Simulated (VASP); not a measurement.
# Rb2NaRhF6 (Fm-3m) in VASP: further runs, part 2 of 2

VASP 6.6.1. Earlier steps stand in the parts before.

## (4) Single point, r2SCAN

This run uses another cell than the first one, of 14.88 Å³/atom.

POSCAR

```
Rb2NaRhF6
1.0
    0.0000000000      4.2062140600      4.2062140600
    4.2062140600      0.0000000000      4.2062140600
    4.2062140600      4.2062140600      0.0000000000
Rb Na Rh F
2 1 1 6
Direct
    0.2500000000      0.2500000000      0.2500000000
    0.7500000000      0.7500000000      0.7500000000
    0.5000000000      0.5000000000      0.5000000000
    0.0000000000      0.0000000000      0.0000000000
    0.7642445402      0.2357554598      0.2357554598
    0.2357554598      0.7642445402      0.2357554598
    0.2357554598      0.7642445402      0.7642445402
    0.7642445402      0.2357554598      0.7642445402
    0.2357554598      0.2357554598      0.7642445402
    0.7642445402      0.7642445402      0.2357554598
```

INCAR.step1

```
PREC = Accurate
ENCUT = 520
ISMEAR = -1
SIGMA = 0.02
LREAL = F
LASPH = T
NELM = 80
NBANDS = 52
GGA = PE
ALGO = Normal
EDIFF = 1E-4
LWAVE = T
LCHARG = F
```

INCAR.step2

```
PREC = Accurate
ENCUT = 520
EDIFF = 1E-6
ISMEAR = -1
SIGMA = 0.02
LREAL = F
LASPH = T
NELM = 80
ALGO = Normal
ISIF = 2
LWAVE = F
LCHARG = F
METAGGA = R2SCAN
LMIXTAU = T
NBANDS = 52
ISTART = 1
```

KPOINTS

```
regular mesh
0
Gamma
  6 6 6
```

Potentials or basis: VASP PAW PBE potentials, release 64 (Rb_sv, Na_pv, Rh_pv, F).

Launch:

```bash
$ cat potpaw_PBE.64/Rb_sv/POTCAR potpaw_PBE.64/Na_pv/POTCAR potpaw_PBE.64/Rh_pv/POTCAR potpaw_PBE.64/F/POTCAR > POTCAR
$ cp INCAR.step1 INCAR
$ mpirun -np 1 vasp_std > vasp.out
$ cp INCAR.step2 INCAR
$ mpirun -np 1 vasp_std > vasp.out
```

OUTCAR:

```text
PREC = Accurate
   ENCUT = 520
   EDIFF = 1E-6
   ISMEAR = -1
   LREAL = F
   LASPH = T
   NELM = 80
   ISIF = 2
   METAGGA = R2SCAN
   ISTART = 1

 ion  position               nearest neighbor table
   1  0.250  0.250  0.250-   5 2.98   8 2.98  10 2.98   6 2.98   7 2.98  10 2.98   7 2.98   8 2.98
                             9 2.98   5 2.98   6 2.98   9 2.98   4 3.64   4 3.64   4 3.64   3 3.64
   2  0.750  0.750  0.750-   7 2.98   8 2.98  10 2.98   5 2.98   6 2.98  10 2.98   5 2.98   8 2.98
                             9 2.98   6 2.98   7 2.98   9 2.98   3 3.64   3 3.64   4 3.64   3 3.64
   3  0.500  0.500  0.500-   5 2.22   6 2.22   7 2.22   8 2.22   9 2.22  10 2.22   1 3.64   1 3.64
[... 1097 lines left out ...]
 VOLUME and BASIS-vectors are now :
 -----------------------------------------------------------------------------
  energy-cutoff  :      520.00
  volume of cell :      148.83
      direct lattice vectors                 reciprocal lattice vectors
     0.000000000  4.206214060  4.206214060    -0.118871744  0.118871744  0.118871744
     4.206214060  0.000000000  4.206214060     0.118871744 -0.118871744  0.118871744
     4.206214060  4.206214060  0.000000000     0.118871744  0.118871744 -0.118871744

 POSITION                                       TOTAL-FORCE (eV/Angst)
 -----------------------------------------------------------------------------------
      2.10311      2.10311      2.10311        -0.000000     -0.000000      0.000000
      6.30932      6.30932      6.30932         0.000000      0.000000      0.000000
      4.20621      4.20621      4.20621        -0.000000      0.000000      0.000000
      0.00000      0.00000      0.00000        -0.000000      0.000000      0.000000
      1.98328      4.20621      4.20621         0.096659      0.000000      0.000000
      4.20621      1.98328      4.20621        -0.000000      0.096659      0.000000
      6.42915      4.20621      4.20621        -0.096659      0.000000      0.000000
      4.20621      6.42915      4.20621        -0.000000     -0.096659      0.000000
      4.20621      4.20621      1.98328        -0.000000      0.000000      0.096659
      4.20621      4.20621      6.42915        -0.000000      0.000000     -0.096659
 -----------------------------------------------------------------------------------
    total drift:                               -0.000000     -0.000000      0.000000

  FREE ENERGIE OF THE ION-ELECTRON SYSTEM (eV)
  ---------------------------------------------------
  free  energy   TOTEN  =      -100.6729277649 eV

  energy  without entropy=     -100.6729277649  energy(sigma->0) =     -100.67292776
```

Wall time 23 min (1 thread of Intel Xeon 8259CL, shared host); peak memory 0.4 GiB.

What came out:

```
Free energy            : -100.6729 eV
Pressure               : 1.2 GPa
Largest force          : 0.097 eV/Å
Band gap on the k mesh : 2.60 eV
```

Forces on the atoms (eV/Å):
```
Rb   0.000  0.000  0.000
Rb   0.000  0.000  0.000
Na   0.000  0.000  0.000
Rh   0.000  0.000  0.000
F    0.097  0.000  0.000
F    0.000  0.097  0.000
F   -0.097  0.000  0.000
F    0.000 -0.097  0.000
F    0.000  0.000  0.097
F    0.000  0.000 -0.097
```

Levels at points of the mesh, in eV from the valence-band top:
```
           k point  band 39  band 40  band 41  band 42  band 43  band 44
(0.00, 0.00, 0.00)    -0.17    -0.17    -0.17     3.00     3.00     5.45
(0.50, 0.00, 0.00)    -0.13    -0.08    -0.08     2.92     2.92     7.63
(0.50, 0.50, 0.00)    -0.22     0.00     0.00     2.60     3.02     7.77
```

Caveat: the PAW data sets were made with another functional, which shifts forces and pressure a little. A k mesh can miss the band edges.

## (5) Single point, r2SCAN

This run uses another cell than the first one, of 15.19 Å³/atom.

POSCAR

```
Rb2NaRhF6
1.0
    0.0000000000      4.2346352866      4.2346352866
    4.2346352866      0.0000000000      4.2346352866
    4.2346352866      4.2346352866      0.0000000000
Rb Na Rh F
2 1 1 6
Direct
    0.2500000000      0.2500000000      0.2500000000
    0.7500000000      0.7500000000      0.7500000000
    0.5000000000      0.5000000000      0.5000000000
    0.0000000000      0.0000000000      0.0000000000
    0.7652951973      0.2347048027      0.2347048027
    0.2347048027      0.7652951973      0.2347048027
    0.2347048027      0.7652951973      0.7652951973
    0.7652951973      0.2347048027      0.7652951973
    0.2347048027      0.2347048027      0.7652951973
    0.7652951973      0.7652951973      0.2347048027
```

INCAR.step1

```
SYSTEM = Rb2NaRhF6
ALGO = Normal ; EDIFF = 1E-4
ENCUT = 520 ; GGA = PE
ISMEAR = -1 ; LASPH = .True.
LCHARG = .False. ; LREAL = .False.
LWAVE = .True. ; NBANDS = 52
NELM = 60 ; PREC = Accurate
SIGMA = 0.02
```

INCAR.step2

```
SYSTEM = Rb2NaRhF6
ALGO = Normal ; EDIFF = 1E-7
ENCUT = 520 ; ISIF = 2
ISMEAR = -1 ; ISTART = 1
LASPH = .True. ; LCHARG = .False.
LMIXTAU = .True. ; LREAL = .False.
LWAVE = .False. ; METAGGA = R2SCAN
NBANDS = 52 ; NELM = 60
PREC = Accurate ; SIGMA = 0.02
```

KPOINTS

```
k-points
0
Gamma
  6 6 6
  0 0 0
```

Launch:

```bash
$ cat potpaw_PBE.64/Rb_sv/POTCAR potpaw_PBE.64/Na_pv/POTCAR potpaw_PBE.64/Rh_pv/POTCAR potpaw_PBE.64/F/POTCAR > POTCAR
$ cp INCAR.step1 INCAR
$ mpirun -np 1 vasp_std > vasp.out
$ cp INCAR.step2 INCAR
$ mpirun -np 1 vasp_std > vasp.out
```

Wall time 31 min (1 thread of Intel Xeon 8259CL, shared host); peak memory 0.41 GiB.

Results (log left out):

- Free energy: -100.6843 eV
- Pressure: 0.1 GPa
- Largest force: 0.094 eV/Å
- Band gap on the k mesh: 2.57 eV

Forces in eV/Å, atoms in the order of the input:
```
Rb   0.000  0.000  0.000
Rb   0.000  0.000  0.000
Na   0.000  0.000  0.000
Rh   0.000  0.000  0.000
F    0.094  0.000  0.000
F    0.000  0.094  0.000
F   -0.094  0.000  0.000
F    0.000 -0.094  0.000
F    0.000  0.000  0.094
F    0.000  0.000 -0.094
```

Levels at points of the mesh, in eV from the valence-band top:
| k point | band 37 | band 38 | band 39 | band 40 | band 41 | band 42 | band 43 | band 44 | band 45 | band 46 |
| --- | --- | --- | --- | --- | --- | --- | --- | --- | --- | --- |
| (0.00, 0.00, 0.00) | -2.89 | -2.89 | -0.16 | -0.16 | -0.16 | 2.97 | 2.97 | 5.34 | 7.72 | 7.72 |
| (0.50, 0.00, 0.00) | -3.11 | -3.05 | -0.13 | -0.08 | -0.08 | 2.89 | 2.89 | 7.52 | 7.66 | 9.16 |
| (0.50, 0.50, 0.00) | -3.30 | -2.91 | -0.21 | 0.00 | 0.00 | 2.57 | 2.99 | 7.66 | 8.54 | 8.63 |

Caveat: the PAW data sets were made with another functional, which shifts forces and pressure a little. r2SCAN opens gaps a little over a GGA but as a rule still falls short of measured ones.

## (6) Summary

| cell | gap on the mesh (eV) | pressure (GPa) | largest force (eV/Å) |
| --- | --- | --- | --- |
| a = 5.866 Å, angles 60.0°, 10 atoms, atomic positions A | 2.66 | 3.8 | 0.11 |
| a = 5.908 Å, angles 60.0°, 10 atoms, atomic positions B | 2.63 | 2.4 | 0.10 |
| a = 5.948 Å, angles 60.0°, 10 atoms, atomic positions C | 2.60 | 1.2 | 0.10 |
| a = 5.989 Å, angles 60.0°, 10 atoms, atomic positions D | 2.57 | 0.1 | 0.09 |

Alike in all rows: task single point; level r2SCAN; potentials or basis VASP PAW PBE potentials, release 64 (Rb_sv, Na_pv, Rh_pv, F); no spin polarisation; k mesh 6 × 6 × 6; cutoff (eV) 520; smearing fermi-dirac 0.02 eV.

Caveats: the PAW data sets were made with another functional, which shifts forces and pressure a little; the cell stands under pressure (at least some runs).

Total energies depend on the potentials used, so only differences within one code and one set of settings carry meaning.
